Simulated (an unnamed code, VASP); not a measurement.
# Ti32O65 (start site: O_i (6-fold void)) in two plane-wave programs

One calculation is typed for both programs; each brings its own data sets. How far apart do they land? The cell is taken from a series of runs on this material, whose earlier steps may have relaxed, scaled, displaced or heated it; both programs get it as it stands.

Method: plane waves, with VASP 6.6.1 beside it; r2SCAN, in the unnamed code.

**1. Set-up**

The cell holds 97 atoms: 32 Ti and 65 O. Its edges and angles: a = 9.092 Å, b = 11.028 Å, c = 9.789 Å, α = 90.0°, β = 90.0°, γ = 90.0°. It derives from TiO2 (TiO2 (Pbcn)). Nearest the centre at fractional (0.000, 0.309, 0.375): O97 at 0.49 Å, Ti17 at 1.92 Å, Ti1 at 1.93 Å, O34 at 2.08 Å, O67 at 2.08 Å, O73 at 2.25 Å, O36 at 2.27 Å, Ti4 at 2.37 Å.

**2. VASP: single point, r2SCAN**

With cell and atoms fixed, the geometry can't cause a difference; cores, projectors, grids and the points listed under the comparison can.

Lines of VASP's logs that name or quote its potential files are left out.

Contents of INCAR:

```
SYSTEM = Ti32O65
PREC = Accurate
ENCUT = 580
EDIFF = 1E-06
NELM = 120
ISMEAR = -1
SIGMA = 0.01
LREAL = Auto
ALGO = Normal
METAGGA = R2SCAN
LASPH = .TRUE.
NBANDS = 454
LORBIT = 11
LWAVE = .FALSE.
LCHARG = .FALSE.
ISIF = 2
ISYM = 0
GGA_COMPAT = .FALSE.
EFERMI = MIDGAP
LMIXTAU = .TRUE.
```

Contents of POSCAR:

```
Ti32O65
1.0
    9.0921830200      0.0000000000      0.0000000000
    0.0000000000     11.0276845349      0.0000000000
    0.0000000000      0.0000000000      9.7892710761
Ti O
32 65
Direct
    0.2115909680      0.3188205936      0.3803881625
    0.0012103427      0.4180297571      0.1172687512
    0.2520302056      0.1653428953      0.1202085974
    0.0000762492      0.0934654846      0.3746951869
[... 1 atom line left out ...]
    0.9991603383      0.4180621898      0.6329233676
    0.2590320335      0.1621358253      0.6336788124
[... 4 atom lines left out ...]
    0.9999947188      0.5879712726      0.3749200385
[... 4 atom lines left out ...]
    0.7890312742      0.3184346759      0.3691500810
[... 1 atom line left out ...]
    0.7411165335      0.1617928807      0.1162840893
[... 3 atom lines left out ...]
    0.7484780839      0.1653540557      0.6296065970
[... 9 atom lines left out ...]
    0.3694248584      0.3099947765      0.0355318050
    0.1172293082      0.4489024646      0.4658241333
    0.3853539886      0.4411665881      0.2913903581
    0.1500431733      0.3214243653      0.1905467520
    0.3648725428      0.1926832571      0.2855439224
    0.1110232017      0.0667431899      0.2063845147
[... 1 atom line left out ...]
    0.1739679820      0.1619521315      0.4654182491
    0.3596765284      0.3099090286      0.5401044976
    0.1154622149      0.4459293883      0.9551962460
[... 1 atom line left out ...]
    0.1356476743      0.3091374429      0.7082916193
[... 1 atom line left out ...]
    0.1172603978      0.0587755665      0.7124402557
[... 1 atom line left out ...]
    0.1355674677      0.1933803182      0.9564792766
[... 1 atom line left out ...]
    0.1130835291      0.9392987403      0.4593242349
[... 3 atom lines left out ...]
    0.1141580857      0.5633282146      0.2093061374
[... 1 atom line left out ...]
    0.1356575857      0.6927444218      0.4600720332
[... 5 atom lines left out ...]
    0.1142022611      0.5627814329      0.7110722039
    0.3870394178      0.5599521900      0.5423528459
[... 1 atom line left out ...]
    0.8650825267      0.3090227087      0.0418654057
    0.6150800466      0.4412896542      0.4585650632
    0.8828705736      0.4493396653      0.2841529912
    0.6409641681      0.3097505422      0.2095917333
    0.8252509242      0.1609032458      0.2849804023
[... 1 atom line left out ...]
    0.8833369045      0.0587030984      0.0375799818
    0.6352923521      0.1928967564      0.4645476911
    0.8515280643      0.3210236278      0.5588583580
[... 1 atom line left out ...]
    0.8849130124      0.4458735992      0.7947312054
    0.6315689862      0.3100910233      0.7141675194
    0.8647361477      0.1932964530      0.7936460084
[... 1 atom line left out ...]
    0.8895160864      0.0667504624      0.5436084806
[... 3 atom lines left out ...]
    0.8874367877      0.9390676526      0.2904993536
[... 1 atom line left out ...]
    0.8646845508      0.6928083204      0.2898782976
    0.6134941666      0.5598063844      0.2076649035
    0.8865226042      0.5627247064      0.0390381767
[... 7 atom lines left out ...]
    0.8864546168      0.5633235486      0.5409383627
[... 1 atom line left out ...]
    0.9999955642      0.2643566137      0.3734757482
```

Contents of KPOINTS:

```
Points of the shifted mesh
8
Reciprocal
 0.2500000000  0.2500000000  0.2500000000 1
 0.2500000000  0.2500000000  0.7500000000 1
 0.2500000000  0.7500000000  0.2500000000 1
 0.2500000000  0.7500000000  0.7500000000 1
 0.7500000000  0.2500000000  0.2500000000 1
 0.7500000000  0.2500000000  0.7500000000 1
 0.7500000000  0.7500000000  0.2500000000 1
 0.7500000000  0.7500000000  0.7500000000 1
```

PAW data sets: Ti_sv and O (PBE family, release 64).

On the command line:

```sh
export OMP_NUM_THREADS=3
mpirun -np 1 vasp_std
```

Numbers of over 12 decimals in the logs are rounded to 6 here.

Log:

```text
[banner, memory and clock lines left out]
running    1 mpi-ranks, on    1 nodes
[...]
Offloading initialized ...    1 GPUs detected
[...]
|                                                                             |
|               ----> ADVICE to this user running VASP <----                  |
|                                                                             |
|     You enforced a specific xc type in the INCAR file but a different       |
|     [... a line on the potential file left out ...]
|     I HOPE YOU KNOW WHAT YOU ARE DOING!                                     |
|                                                                             |

 LDA part: xc-table for (None), standard interpolation
 POSCAR, INCAR and KPOINTS ok, starting setup
[...]
entering main loop
       N       E                     dE             d eps       ncg     rms          rms(c)
DAV:   1     0.143657206020E+05    0.14366E+05   -0.40066E+05  7264   0.226E+03
DAV:   2     0.203725862862E+04   -0.12328E+05   -0.11870E+05  7264   0.716E+02
DAV:   3    -0.123007068718E+04   -0.32673E+04   -0.31449E+04  8736   0.310E+02
DAV:   4    -0.159610413370E+04   -0.36603E+03   -0.36324E+03 10056   0.110E+02
[...]
DAV:  21    -0.111716382812E+04   -0.71523E-06   -0.35063E-05  8416   0.975E-03    0.112E-02
DAV:  22    -0.111716382933E+04   -0.12073E-05   -0.40611E-06  6656   0.487E-03    0.851E-03
DAV:  23    -0.111716382920E+04    0.12827E-06   -0.31745E-06  5664   0.320E-03
   1 F= -.11171638E+04 E0= -.11171636E+04  d E =-.406048E-03
```

Parts of OUTCAR (step 2):

```text
  FREE ENERGIE OF THE ION-ELECTRON SYSTEM (eV)
  ---------------------------------------------------
  free  energy   TOTEN  =     -1117.1638292036 eV

  energy  without entropy=    -1117.1634231555  energy(sigma->0) =    -1117.16362618
```

This run has no spin polarisation, so a moment on Ti, if there is one, isn't seen.

**3. The unnamed code: single point, r2SCAN**

The unnamed code runs on its PAW soft_1 files.

The same cell, functional, mesh and smearing now go to the unnamed code.

Contents of input.yaml:

```yaml
crystal:
  checkpoint: "../qm2.relax.run"
  host: checkpoint
basis:
  ecutwfc: 500
  xc_grid: 2
hamiltonian:
  xc: r2scan
  pseudopotentials: { kind: paw, paw: { folder: soft_1 } }
kpoints:
  mp_grid: { grid: [2, 2, 2], shift: [0.5, 0.5, 0.5] }
scf:
  occupations: { method: fermi_dirac, width: 0.01 }
  max_iter: 60
output:
  forces: true
  eigenvalues: true
  charged_corrections: { defect_position: [0.0, 0.308589, 0.375] }
checkpoint:
  read: "../qm2.relax.run"
  write: "../qm2.point_neutral.run"
  compress: false
  write_wavefunctions: false
  write_every: 100000
```

On the command line:

```sh
dft run input.yaml --threads 32 --pin off --max-ram 56524MiB --backend cuda --events-out ev --progress --plain --runs-dir out --max-vram 78GiB
```

Log:

```text
checkpoint.read: the saved state was converged at a total charge of -2 e, and this run's is 0 e: a saved density that it takes is scaled to its electron count
crystal.checkpoint: the structure is that of <dir>, a `relax` run, at its step 8: its result, under r2scan at a charge of -2 e; 97 atoms read, 0 with a starting moment; this deck's charge is 0 e; crystal.structure_sha256 for this input is
Engine: dft, aarch64-unknown-linux-gnu
Pseudopotentials: kind: paw
Pseudopotential: Ti, paw, valence charge 12, recommended cutoff 500 eV (meta_gga), soft_1/Ti.paw
Pseudopotential: O, paw, valence charge 6, recommended cutoff 500 eV (meta_gga), soft_1/O.paw
Functional definition: r2SCAN
  parameter k0 = 0.174
  parameter k1 = 0.065
  parameter a1 = 4.9479
  exchange = r2scan_x(k0 = k0, k1 = k1, a1 = a1)
  correlation = r2scan_c
[...]
Crystal: 97 atoms, lattice volume = 981.528 Å³
Basis set: ecut = 500 eV, 24899 PW (Γ), exchange–correlation on 144×162×144 points (8 copies of the dense FFT grid, shifted against one another)
Bands: 484, of which v1, the nominal top of the filled ones, is band 387 counted from 1 (386 counted from 0)
Symmetry: 1 space group operations
Space group: P1 (ITA 1), of the structure as read, at distance tolerance 9.9e-5 Å
k-points: 4 of 8 (time reversal used)
Non-local potential: Ti, projectors of the file, l = 0: 3, l = 1: 2, l = 2: 3, l = 3: 1
Non-local potential: O, projectors of the file, l = 0: 2, l = 1: 2, l = 2: 1
PAW form: soft (Blöchl's): semilocal exchange-correlation on the pseudo side does not see the compensation charge
PAW frozen core: Ti, regenerated for the run's functional (the file was generated under x = pbe(κ = 0.804, μ = 0.219515), c = pbe(β = 0.066725))
PAW frozen core: O, regenerated for the run's functional (the file was generated under x = pbe(κ = 0.804, μ = 0.219515), c = pbe(β = 0.066725))
PAW one-centre angular grid: Ti, 590 points (default); XC on 160 Gauss nodes
PAW one-centre angular grid: O, 302 points (default); XC on 160 Gauss nodes
Initial density: read from a saved state, or passed on in memory by an earlier SCF of this step, an earlier step, the calling program or the single point that the run made first
Initial wavefunctions: pseudopotential atomic-orbital guess
[...]
Functional: x = r2scan, c = r2scan; τ floored in thin density (d = 2e-4 eV/Å³)
iter 1 solved again at ethr=1.19e-3 eV; its pass at ethr=3.10e-3 eV (dr2=9.20e0 eV) is discarded
SCF iter   1: F=—  HF=-117242.895414 eV  |F-HF|=—  |Δ(HF+E_count)|=         —  Δρ=2.40e-2  dr2=9.22e0  dr2_τ=2.60e-1  ethr=1.19e-3  ⟨swp⟩=2.0  Hψ=8508  notcnv=0
preconditioner: auto → Resta (q_TF=auto, 2.622 Å⁻¹)  ε∞=8.0  [insulator: Δε(μ)=0.635 eV  Ē_g=10.194 eV  σ=0.010 eV  W_gap=1.00  n_scr=286 (ndim 8)  ℏωp=27.0 eV  f_vac=0.016  D(μ)=0.00/eV (n_scr^D=0)  ε∞_Penn≈8.0]
SCF iter   2: F=—  HF=-117242.563499 eV  |F-HF|=—  |Δ(HF+E_count)|=   3.32e-1  Δρ=2.71e-2  dr2=8.68e0  dr2_τ=8.01e-1  ethr=1.19e-3  ⟨swp⟩=3.0  Hψ=3395  notcnv=0
[...]
SCF iter   4: F=—  HF=-117241.858542 eV  |F-HF|=—  |Δ(HF+E_count)|=   9.99e-2  Δρ=3.76e-3  dr2=1.87e-1  dr2_τ=5.95e-3  ethr=1.41e-4  ⟨swp⟩=2.0  Hψ=2092  notcnv=0  defer=210
automatic band count: iteration 4 solves 448 bands in place of 484: the levels show a gap, and the empty bands left out lie too high to hold charge; the band table lists the bands solved (type scf.n_extra_bands for more)
SCF iter   5: F=—  HF=-117241.848967 eV  |F-HF|=—  |Δ(HF+E_count)|=   9.58e-3  Δρ=2.64e-3  dr2=7.74e-2  dr2_τ=7.08e-3  ethr=2.41e-5  ⟨swp⟩=5.0  Hψ=2680  notcnv=0  defer=212
SCF iter   6: F=—  HF=-117241.842454 eV  |F-HF|=—  |Δ(HF+E_count)|=   6.51e-3  Δρ=1.26e-3  dr2=1.73e-2  dr2_τ=1.27e-3  ethr=1.00e-5  ⟨swp⟩=2.8  Hψ=2653  notcnv=0  defer=212
SCF iter   7: F=—  HF=-117241.839311 eV  |F-HF|=—  |Δ(HF+E_count)|=   3.14e-3  Δρ=4.33e-4  dr2=1.73e-3  dr2_τ=1.68e-4  ethr=2.24e-6  ⟨swp⟩=2.5  Hψ=2390  notcnv=0  defer=212
SCF iter   8: F=—  HF=-117241.837367 eV  |F-HF|=—  |Δ(HF+E_count)|=   1.94e-3  Δρ=2.46e-4  dr2=8.81e-4  dr2_τ=5.53e-5  ethr=2.24e-7  ⟨swp⟩=2.0  Hψ=2616  notcnv=0  defer=212
[...]
SCF 1 converged in 15 iterations: F = -117241.844468 eV  dr2 = 6.68e-8
[...]
SCF converged after 15 iterations
[...]
k-point 3: bands = ["-50.3328", "-50.3270", "-50.0795", "-50.0496", "-50.0136", "-50.0063", "-49.9657", "-49.9606", "-49.9073", "-49.9046", "-49.8990", "-49.8667", "-49.8490", "-49.8401", "-49.8388", "-49.8076", "-49.8064", "-49.7949", "-49.7940", "-49.7933", "-49.7915", "-49.7812", "-49.7720", "-49.7700", "-49.7641", "-49.7366", "-49.7357", "-49.7312", "-49.7257", "-49.6763", "-49.6747", "-49.6672", "-25.6209", "- [...]
```

Run time: 5.6 s. Hardware: 1 × NVIDIA GB200 (shared by up to 2 runs) with 32 threads of Arm Neoverse V2, shared host; peak memory 1.5 GiB.

The column dr2 measures how far the density is from self-consistency, as an energy; F and HF (Harris–Foulkes) agree once it is small.

**4. Comparison**

Known differences besides the potentials themselves: VASP keeps PBE cores, the unnamed code makes them for the functional; the cutoff is 500 eV in the unnamed code and 580 eV in VASP (PREC = Accurate, projectors in real space); in our runs with r2SCAN, forces from VASP's data set Ti_sv part from the unnamed code's all-electron ones, so neither program is the reference here. Total energies have different zeros and are not compared.

Compared:

```
              quantity  unnamed  VASP  difference
gap on the k mesh (eV)   0.127  0.128      -0.001
```

Forces on 7 of the 97 atoms, those with the largest forces and the largest differences (eV/Å; atoms numbered as in POSCAR):

```csv
atom,"unnamed code x, y, z","VASP x, y, z"
Ti1,"1.271, 0.821, 0.060","1.423, 0.845, 0.018"
Ti4,"0.015, -2.420, 0.024","0.017, -2.576, 0.028"
Ti7,"0.517, -0.176, 1.516","0.556, -0.103, 1.553"
Ti17,"-1.290, 0.838, -0.031","-1.442, 0.865, 0.011"
Ti19,"-0.503, -0.168, -1.530","-0.540, -0.093, -1.567"
O40,"-0.937, 0.342, -0.870","-0.960, 0.283, -0.896"
O69,"0.925, 0.352, 0.848","0.946, 0.292, 0.874"
```

The forces differ by 51 meV/Å r.m.s., which is 14.1 % of the r.m.s. force of 0.357 eV/Å (both taken over all components). A gap on the mesh is an upper bound, since the band edges may lie between its points.

**5. What came out**

* r.m.s. force difference (single point, r2SCAN): 14 % of the r.m.s. force

What this shows: The r.m.s. force difference is 14 % of the r.m.s. force (single point, r2SCAN), beyond the 3 % picked in this series as the mark of a large difference. What causes the difference of the single point, r2SCAN pair stays open here. Such differences can come from data sets, numerical settings and the points named under the comparisons, not from the functional's error against experiment.

[Lines on the potential files, build, host, timing and source positions are cut from VASP's logs without a mark.]

[Logs are printed without paths, hosts, clocks, repeated set-up lines and the standing remarks that a program may print on its own settings, such as how far it seeks lower states.]

[Hosts, paths, dates, database ids (printed as entryN), source tags and the programs' standing remarks are cut or masked in the printed files.]

[VASP runs that did not converge can be left out without a line of their own.]
